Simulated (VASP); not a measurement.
# Fe3W (Pm-3m) in VASP: further runs

Runs on Fe3W. Level: PBEsol. Tasks: single point.

All numbers are computed with VASP 6.6.1; they aren't measurements. Logs are shortened: lines on timing, memory, paths and dates and some standing lists are left out, and cuts for length are marked.

## (1) The cell of the first run

It takes space group Pm-3m (No. 221, cubic). Conventional cell: a = 3.634 Å, b = 3.634 Å, c = 3.634 Å, α = 90.00°, β = 90.00°, γ = 90.00°. Within 3.4 Å of Fe (site symmetry 4/mmm) lie 8 Fe at 2.57 Å and 4 W at 2.57 Å. Within 3.4 Å of W (site symmetry m-3m) lie 12 Fe at 2.57 Å.

## (2) Single point, PBEsol, collinear spin, zero start

File INCAR:

```
SYSTEM = Fe3W
PREC = Accurate ; ENCUT = 520
EDIFF = 1E-6 ; ISMEAR = -1
SIGMA = 0.05 ; LREAL = .FALSE.
LASPH = .TRUE. ; NELM = 150
ALGO = Normal ; ISIF = 2
LWAVE = .FALSE. ; LCHARG = .FALSE.
ISPIN = 2 ; MAGMOM = 0 0 0 0
LORBIT = 11 ; NUPDOWN = 0.0
LMAXMIX = 4 ; GGA = PS
NBANDS = 31
```

File KPOINTS:

```
Automatic mesh
0
G
  8 8 8
  0 0 0
```

File POSCAR:

```
Fe3W
1.0
    3.6335815567      0.0000000000      0.0000000000
    0.0000000000      3.6335815567      0.0000000000
    0.0000000000      0.0000000000      3.6335815567
Fe W
3 1
Direct
    0.0000000000      0.5000000000      0.5000000000
    0.5000000000      0.0000000000      0.5000000000
    0.5000000000      0.5000000000      0.0000000000
    0.0000000000      0.0000000000      0.0000000000
```

Potentials or basis: VASP PAW PBE potentials, release 64 (Fe, W_sv).

Command:

```bash
cat potpaw_PBE.64/Fe/POTCAR potpaw_PBE.64/W_sv/POTCAR > POTCAR
mpirun -np 1 vasp_std > vasp.out
```

OUTCAR:

```text
SYSTEM = Fe3W
   PREC = Accurate
   ENCUT = 520
   EDIFF = 1E-6
   ISMEAR = -1
   LREAL = .FALSE.
   LASPH = .TRUE.
   NELM = 150
   ISIF = 2
   ISPIN = 2
   LORBIT = 11
   NUPDOWN = 0.0
   GGA = PS

 ion  position               nearest neighbor table
   1  0.000  0.500  0.500-   2 2.57   3 2.57   4 2.57   3 2.57   4 2.57   2 2.57   4 2.57   4 2.57
                             2 2.57   3 2.57   3 2.57   2 2.57
   2  0.500  0.000  0.500-   1 2.57   3 2.57   4 2.57   3 2.57   4 2.57   1 2.57   3 2.57   3 2.57
                             1 2.57   4 2.57   4 2.57   1 2.57
   3  0.500  0.500  0.000-   1 2.57   2 2.57   4 2.57   1 2.57   2 2.57   2 2.57   4 2.57   2 2.57
                             1 2.57   4 2.57   1 2.57   4 2.57
   4  0.000  0.000  0.000-   1 2.57   2 2.57   3 2.57   1 2.57   2 2.57   1 2.57   3 2.57   1 2.57
                             2 2.57   3 2.57   2 2.57   3 2.57

  LATTYP: Found a simple cubic cell.
 ALAT       =     3.6335815567

  Lattice vectors:

 A1 = (   3.6335815567,   0.0000000000,   0.0000000000)
 A2 = (   0.0000000000,   3.6335815567,   0.0000000000)
 A3 = (   0.0000000000,   0.0000000000,   3.6335815567)

Analysis of symmetry for initial positions (statically):
=====================================================================
 Subroutine PRICEL returns:
 Original cell was already a primitive cell.

 Routine SETGRP: Setting up the symmetry group for a
 simple cubic supercell.

 Subroutine GETGRP returns: Found 48 space group operations
 (whereof 48 operations were pure point group operations)
 out of a pool of 48 trial point group operations.

The static configuration has the point symmetry O_h .

Analysis of symmetry for dynamics (positions and initial velocities):
=====================================================================
 Subroutine PRICEL returns:
 Original cell was already a primitive cell.

 Routine SETGRP: Setting up the symmetry group for a
 simple cubic supercell.

 Subroutine GETGRP returns: Found 48 space group operations
 (whereof 48 operations were pure point group operations)
 out of a pool of 48 trial point group operations.

The dynamic configuration has the point symmetry O_h .

Analysis of structural, dynamic, and magnetic symmetry:
=====================================================================
 Subroutine PRICEL returns:
 Original cell was already a primitive cell.

 Routine SETGRP: Setting up the symmetry group for a
 simple cubic supercell.

 Subroutine GETGRP returns: Found 48 space group operations
 (whereof 48 operations were pure point group operations)
 out of a pool of 48 trial point group operations.

The overall configuration has the point symmetry O_h .

 Subroutine INISYM returns: Found 48 space group operations
[... 133 lines left out ...]
  energy-cutoff  :      520.00
  volume of cell :       47.97
 maximum number of plane-waves:      1328
 NGX is ok and might be reduce to    28
   NGX = 13   NGY = 13   NGZ = 13

 number of electron      37.9999990 magnetization       0.0000000

 number of electron      37.9999990 magnetization      -0.0000000

 Free energy of the ion-electron system (eV)
  ---------------------------------------------------
  ext. energy  EPLUGINS =         0.00000000
  ---------------------------------------------------
  free energy    TOTEN  =       -40.40973917 eV

  energy without entropy =      -40.35561545  energy(sigma->0) =      -40.38267731

 E-fermi :   7.5922     XC(G=0): -13.6871

 val. band max:        7.5916773890   @ k =   0.3750   0.1250   0.0000
 cond. band min:       7.5950672215   @ k =   0.1250   0.1250   0.1250
 fundamental gap:      0.0033898325
 Fermi energy:         7.5922063126

 spin component 1

 k-point     1 :       0.0000    0.0000    0.0000
  band No.  band energies     occupation
      1     -66.3012      1.00000
      2     -30.4905      1.00000
      3     -30.4905      1.00000
      4     -30.4905      1.00000
      5      -1.1306      1.00000
      6       2.3169      1.00000
[... 805 lines left out ...]
     30      18.6844      0.00000
     31      19.8546      0.00000

 [... further k-points ...]

 spin component 2

 k-point     1 :       0.0000    0.0000    0.0000
  band No.  band energies     occupation
      1     -66.3012      1.00000
      2     -30.4905      1.00000
      3     -30.4905      1.00000
      4     -30.4905      1.00000
      5      -1.1306      1.00000
      6       2.3169      1.00000
[... 805 lines left out ...]
     30      18.6844      0.00000
     31      19.8546      0.00000

 [... further k-points ...]

------------------------ aborting loop because EDIFF is reached ----------------------------------------

  FORCE on cell =-STRESS in cart. coord.  units (eV):
  Direction    XX          YY          ZZ          XY          YZ          ZX
  --------------------------------------------------------------------------------------
  -------------------------------------------------------------------------------------
  Total       -4.9292241     -4.9292241     -4.9292241      0.0000000     -0.0000000      0.0000000
  in kB     -164.6206867   -164.6206867   -164.6206867      0.0000000     -0.0000000      0.0000000
  external PRESSURE =    -164.6206867 kB  Pullay stress =       0.0000000 kB

 VOLUME and BASIS-vectors are now :
 -----------------------------------------------------------------------------
  energy-cutoff  :      520.00
  volume of cell :       47.97
      direct lattice vectors                 reciprocal lattice vectors
     3.633581557  0.000000000  0.000000000     0.275210556  0.000000000  0.000000000
     0.000000000  3.633581557  0.000000000     0.000000000  0.275210556  0.000000000
     0.000000000  0.000000000  3.633581557     0.000000000  0.000000000  0.275210556

 POSITION                                       TOTAL-FORCE (eV/Angst)
 -----------------------------------------------------------------------------------
      0.00000      1.81679      1.81679         0.000000      0.000000      0.000000
      1.81679      0.00000      1.81679         0.000000      0.000000      0.000000
      1.81679      1.81679      0.00000         0.000000      0.000000      0.000000
      0.00000      0.00000      0.00000         0.000000      0.000000      0.000000
 -----------------------------------------------------------------------------------
    total drift:                                0.000000      0.000000      0.000000

  FREE ENERGIE OF THE ION-ELECTRON SYSTEM (eV)
  ---------------------------------------------------
  free  energy   TOTEN  =       -40.4097391689 eV

  energy  without entropy=      -40.3556154538  energy(sigma->0) =      -40.38267731

 total charge

# of ion       s       p       d       tot
------------------------------------------
    1        0.508   0.590   6.332   7.430
    2        0.508   0.590   6.332   7.430
    3        0.508   0.590   6.332   7.430
    4        2.445   6.325   3.291  12.060
--------------------------------------------------
tot          3.969   8.094  22.287  34.350

 magnetization (x)

# of ion       s       p       d       tot
------------------------------------------
    1       -0.000   0.000  -0.000  -0.000
    2       -0.000   0.000  -0.000  -0.000
    3       -0.000   0.000  -0.000  -0.000
    4       -0.000  -0.000  -0.000  -0.000
--------------------------------------------------
tot         -0.000   0.000  -0.000  -0.000
```

stdout:

```text
POSCAR found type information on POSCAR FeW
 POSCAR found :  2 types and       4 ions
 scaLAPACK will be used
 -----------------------------------------------------------------------------
|                                                                             |
|                                                                             |
|     You enforced a specific xc type in the INCAR file but a different       |
|     I HOPE YOU KNOW WHAT YOU ARE DOING!                                     |
|                                                                             |
 -----------------------------------------------------------------------------

 LDA part: xc-table for (Slater+PW92), standard interpolation
 POSCAR, INCAR and KPOINTS ok, starting setup
 FFT: planning ... GRIDC
 FFT: planning ... GRID_SOFT
 FFT: planning ... GRID
 WAVECAR not read
 entering main loop
```

Wall time 46 s (1 thread of AMD EPYC 9R45 (Zen 5), shared host); peak memory 0.19 GiB.

Results:

- Free energy: -40.4097 eV
- Pressure: -16.5 GPa
- Net moment: 0.00 μB per cell
- Valence electrons inside the program's atomic spheres: Fe 7.43; W 12.06

Caveat: the cell stands under tension; the PAW data sets were made with another functional, which shifts forces and pressure a little; spin-orbit coupling is left out, which moves the levels of the heavy elements; the total moment is fixed, so each spin has its own Fermi level.

[end of part 1 of 3]
